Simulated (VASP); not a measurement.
# What spin-orbit coupling changes in SnSe, part 4 of 4

Aim: run bands, DOS and a relaxation of SnSe twice, without and with spin-orbit coupling. All runs use r2SCAN. Left out of this account: 1 further run (fields: a reference on another mesh). The start is a cell from a database of measured crystal structures.

VASP 6.6.1, plane waves and PAW; the level of theory is named at each step.

So far, gap on the k-mesh (eV): step 5 (density of states (r2SCAN + SOC)) 0.507; step 6 (full relaxation (r2SCAN)) 0.495. The relaxed cell has a = 6.002 Å (conventional setting).

### Step 7. Relaxing cell and atoms (r2SCAN + SOC)

This step: r2SCAN, spin-orbit coupling; plane waves and PAW (Sn_d, Se) (VASP 6.6.1).

The same relaxation with spinors and spin-orbit coupling.

Input file INCAR:

```
SYSTEM = SnSe
PREC = Accurate
ENCUT = 400
EDIFF = 1E-06
NELM = 100
ISMEAR = -1
SIGMA = 0.05
LREAL = .FALSE.
ALGO = Normal
METAGGA = R2SCAN
LASPH = .TRUE.
LNONCOLLINEAR = .TRUE.
MAGMOM = 0 0 0 0 0 0
NBANDS = 32
GGA_COMPAT = .FALSE.
LSORBIT = .TRUE.
LORBIT = 11
LWAVE = .FALSE.
LCHARG = .FALSE.
KPAR = 2
IBRION = 2
NSW = 60
ISIF = 3
EDIFFG = -0.01
```

Input file POSCAR:

```
SnSe
1.0
    0.0000000000      3.0100000000      3.0100000000
    3.0100000000      0.0000000000      3.0100000000
    3.0100000000      3.0100000000      0.0000000000
Sn Se
1 1
Direct
    0.0000000000      0.0000000000      0.0000000000
    0.5000000000      0.5000000000      0.5000000000
```

Input file KPOINTS:

```
Automatic mesh
0
Gamma
6 6 6
0 0 0
```

The projector-augmented-wave data sets are Sn_d and Se (PBE family, release 64).

Command:

```sh
$ mpirun -np 2 vasp_ncl
```

What it wrote:

```text
[... set-up lines as in an earlier step ...]
 entering main loop
       N       E                     dE             d eps       ncg     rms          rms(c)
[... 13 cycles as in an earlier step ...]
   1 F= -.39949296E+02 E0= -.39949225E+02  d E =-.399493E+02  mag=    -0.0000    -0.0000    -0.0000
 curvature:   0.00 expect dE= 0.000E+00 dE for cont linesearch  0.000E+00
 trial: gam= 0.00000 g(F)=  0.548E-60 g(S)=  0.218E-02 ort = 0.000E+00 (trialstep = 0.100E+01)
 search vector abs. value=  0.218E-02
 bond charge predicted
       N       E                     dE             d eps       ncg     rms          rms(c)
DAV:   1    -0.399744743658E+02   -0.25178E-01   -0.54117E-01  1264   0.111E+01    0.906E-01
DAV:   2    -0.399546941366E+02    0.19780E-01   -0.35318E-02  1296   0.275E+00    0.401E-01
DAV:   3    -0.399500873651E+02    0.46068E-02   -0.13995E-02  1336   0.178E+00    0.856E-02
DAV:   4    -0.399499977322E+02    0.89633E-04   -0.59327E-04  1136   0.238E-01    0.524E-02
DAV:   5    -0.399499804365E+02    0.17296E-04   -0.34301E-05  1328   0.431E-02    0.262E-02
DAV:   6    -0.399499778789E+02    0.25575E-05   -0.11032E-05  1096   0.293E-02    0.108E-02
DAV:   7    -0.399499773879E+02    0.49103E-06   -0.11331E-06  1000   0.104E-02
   2 F= -.39949977E+02 E0= -.39949934E+02  d E =-.681652E-03  mag=    -0.0000     0.0000     0.0000
 trial-energy change:   -0.000682  1 .order   -0.000732   -0.002175    0.000712
 step:   0.7331(harm=  0.7534)  dis= 0.00000  next Energy=   -39.950073 (dE=-0.778E-03)
 bond charge predicted
       N       E                     dE             d eps       ncg     rms          rms(c)
DAV:   1    -0.399518232767E+02   -0.18454E-02   -0.39224E-02  1240   0.304E+00    0.241E-01
DAV:   2    -0.399504280668E+02    0.13952E-02   -0.25025E-03  1312   0.729E-01    0.107E-01
DAV:   3    -0.399500923689E+02    0.33570E-03   -0.10106E-03  1328   0.478E-01    0.223E-02
DAV:   4    -0.399500816292E+02    0.10740E-04   -0.42854E-05  1144   0.641E-02    0.137E-02
DAV:   5    -0.399500785260E+02    0.31032E-05   -0.23667E-06  1168   0.118E-02    0.684E-03
DAV:   6    -0.399500768317E+02    0.16943E-05   -0.76448E-07   848   0.767E-03    0.265E-03
DAV:   7    -0.399500769716E+02   -0.13989E-06   -0.13002E-07   592   0.392E-03
   3 F= -.39950077E+02 E0= -.39950028E+02  d E =-.781235E-03  mag=    -0.0000     0.0000    -0.0000
 curvature:  -0.37 expect dE=-0.220E-06 dE for cont linesearch -0.220E-06
 trial: gam= 0.00000 g(F)=  0.759E-61 g(S)=  0.589E-06 ort =-0.358E-04 (trialstep = 0.947E+00)
 search vector abs. value=  0.589E-06
 reached required accuracy - stopping structural energy minimisation
```

It took 2.3 min on 2 MPI ranks of Intel Xeon 6975P-C (Granite Rapids), shared host; peak memory 0.55 GiB.

OUTCAR, selected parts (step 7):

```text
   NELECT =      20.0000    total number of electrons

 E-fermi :   6.0263

 k-point     1 :       0.0000    0.0000    0.0000
  band No.  band energies     occupation
    ...
     16       2.8390      1.00000
     17       3.2671      1.00000
     18       3.2671      1.00000
     19       3.2671      1.00000
     20       3.2671      1.00000
     21       9.6776      0.00000
     22       9.6776      0.00000
     23      10.4495      0.00000
     24      10.4495      0.00000
     25      10.4495      0.00000
    ...

  Total        0.0028526      0.0028526      0.0028526     -0.0000000      0.0000000     -0.0000000
  in kB        0.0845720      0.0845720      0.0845720     -0.0000000      0.0000000     -0.0000000
  external PRESSURE =       0.0845720 kB  Pullay stress =       0.0000000 kB

 POSITION                                       TOTAL-FORCE (eV/Angst)
 -----------------------------------------------------------------------------------
      0.00000      0.00000      0.00000         0.000000      0.000000      0.000000
      3.00077      3.00077      3.00077        -0.000000     -0.000000     -0.000000
 -----------------------------------------------------------------------------------
    total drift:                               -0.000000      0.000000      0.000000

  FREE ENERGIE OF THE ION-ELECTRON SYSTEM (eV)
  ---------------------------------------------------
  free  energy   TOTEN  =       -39.9500769716 eV

  energy  without entropy=      -39.9499781577  energy(sigma->0) =      -39.95002756

 Spin-Orbit-Coupling matrix elements
 Ion:    1  E_soc:     -0.0841765
 Ion:    2  E_soc:     -0.0394044

 magnetization (x)
# of ion       s       p       d       tot
------------------------------------------
    1        0.000   0.000  -0.000   0.000
    2       -0.000   0.000  -0.000  -0.000
--------------------------------------------------
tot          0.000   0.000  -0.000   0.000

 magnetization (y)
# of ion       s       p       d       tot
------------------------------------------
    1       -0.000   0.000  -0.000   0.000
    2        0.000   0.000  -0.000   0.000
--------------------------------------------------
tot         -0.000   0.000  -0.000   0.000

 magnetization (z)
# of ion       s       p       d       tot
------------------------------------------
    1        0.000  -0.000   0.000   0.000
    2        0.000  -0.000  -0.000   0.000
--------------------------------------------------
tot          0.000  -0.000   0.000   0.000

[... 8 parts as in an earlier step ...]

[... 10 further parts left out ...]
```

Step by step:

| step | energy less that of the first step (eV) | largest force (eV/Å) | pressure (GPa) | volume (Å³) |
| --- | --- | --- | --- | --- |
| 1 | 0.0000 | 0.0000 | -0.51 | 54.54 |
| 2 | -0.0007 | 0.0000 | 0.17 | 53.86 |
| 3 | -0.0008 | 0.0000 | 0.01 | 54.04 |

| conventional cell, symmetrised | before | after | change |
| --- | --- | --- | --- |
| a (Å) | 6.020 | 6.002 | -0.3 % |
| b (Å) | 6.020 | 6.002 | -0.3 % |
| c (Å) | 6.020 | 6.002 | -0.3 % |
| volume (Å³/atom) | 27.27 | 27.02 | -0.9 % |

Final coordinates:

```xyz
2
Lattice="0.0000 3.0008 3.0008 3.0008 0.0000 3.0008 3.0008 3.0008 0.0000" Properties=species:S:1:pos:R:3 pbc="T T T"
Sn    0.0000    0.0000    0.0000
Se    3.0008    3.0008    3.0008
```

This step gave:

| Property | Result |
| --- | --- |
| bands | 32 |
| free energy (TOTEN) | -39.95 eV |
| Fermi energy | 6.026 eV |
| pressure | 0.008457 GPa |
| SCF cycles over all ionic steps | 27 |
| gap on the k-mesh | 0.5495 eV |
| least direct gap on the k-mesh | 0.5495 eV |

On-site spin-orbit energy by atom:

| atom | on-site spin-orbit energy (eV) |
| --- | --- |
| Sn1 | -0.0842 |
| Se2 | -0.0394 |

The cell ends at 27.02 Å³/atom, under 0.05 % from the run without the coupling. The run took 5.8 times the core time, with 32 spinor bands against 16.

The cell shrank by 0.9 % in volume.

### Step 8. The runs together

| quantity | without | with spin-orbit coupling |
| --- | --- | --- |
| gap (eV) | none | 0.219 |
| core minutes, bands | 2.1 | 10 |
| core minutes, DOS | 0.44 | 2 |
| relaxed volume (Å³/atom) | 27.03 | 27.02 |
| core minutes, relaxation | 0.8 | 4.6 |

### Step 9. Results

```yaml
gap_ev_without_with: none → 0.219
relaxed_volume_a3_atom_without_with: 27.03 → 27.02
```

Spin-orbit coupling opens a gap of 0.22 eV. The relaxed volume moves by under 0.05 %. The spinor runs cost 4.5 to 5.8 times as much, on a shared host. Semilocal functionals usually underestimate gaps.

[Lines on the potential files, build, host, timing and source positions are cut from VASP's logs without a mark.]

[Logs are printed without paths, hosts, clocks, repeated set-up lines and the standing remarks that a program may print on its own settings, such as how far it seeks lower states.]

[Hosts, paths, dates, database ids (printed as entryN), source tags and the programs' standing remarks are cut or masked in the printed files.]

[A measured line is paired with the nearest computed mode of its activity, which favours agreement.]

[In band tables of VASP the shares of atoms and orbitals are scaled to a sum of 1 inside the atoms' spheres.]
